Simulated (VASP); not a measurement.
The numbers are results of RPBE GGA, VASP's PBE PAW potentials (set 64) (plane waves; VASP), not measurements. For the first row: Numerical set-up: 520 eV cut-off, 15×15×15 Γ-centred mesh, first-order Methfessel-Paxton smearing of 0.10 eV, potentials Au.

```
system    energy (eV/atom)
--------  ----------------
Au (fcc)           -2.6347
Au atom            -0.1911
```

Atoms are spin-polarised in a large box without symmetry, with the spin fixed by Hund's rule, and may not be in the lowest state of each functional; no zero-point energy is added.  Spin-orbit coupling is left out, which shifts such energies by up to tenths of an eV for the heavy elements here.

Worked from the table, what cohesive energy per atom does RPBE give for Au?

The references average (1×(-0.1911))/1 = -0.1911 eV, so the cohesive energy is -0.1911 − (-2.6347) = 2.444 eV/atom. Measured: 3.830 eV/atom at 0 K (as given by Daniel Mejia-Rodriguez et al., Physical Review B (2018), arXiv:1807.09216; static lattice: zero-point vibration energy added).

The compound is Au in the fcc structure.
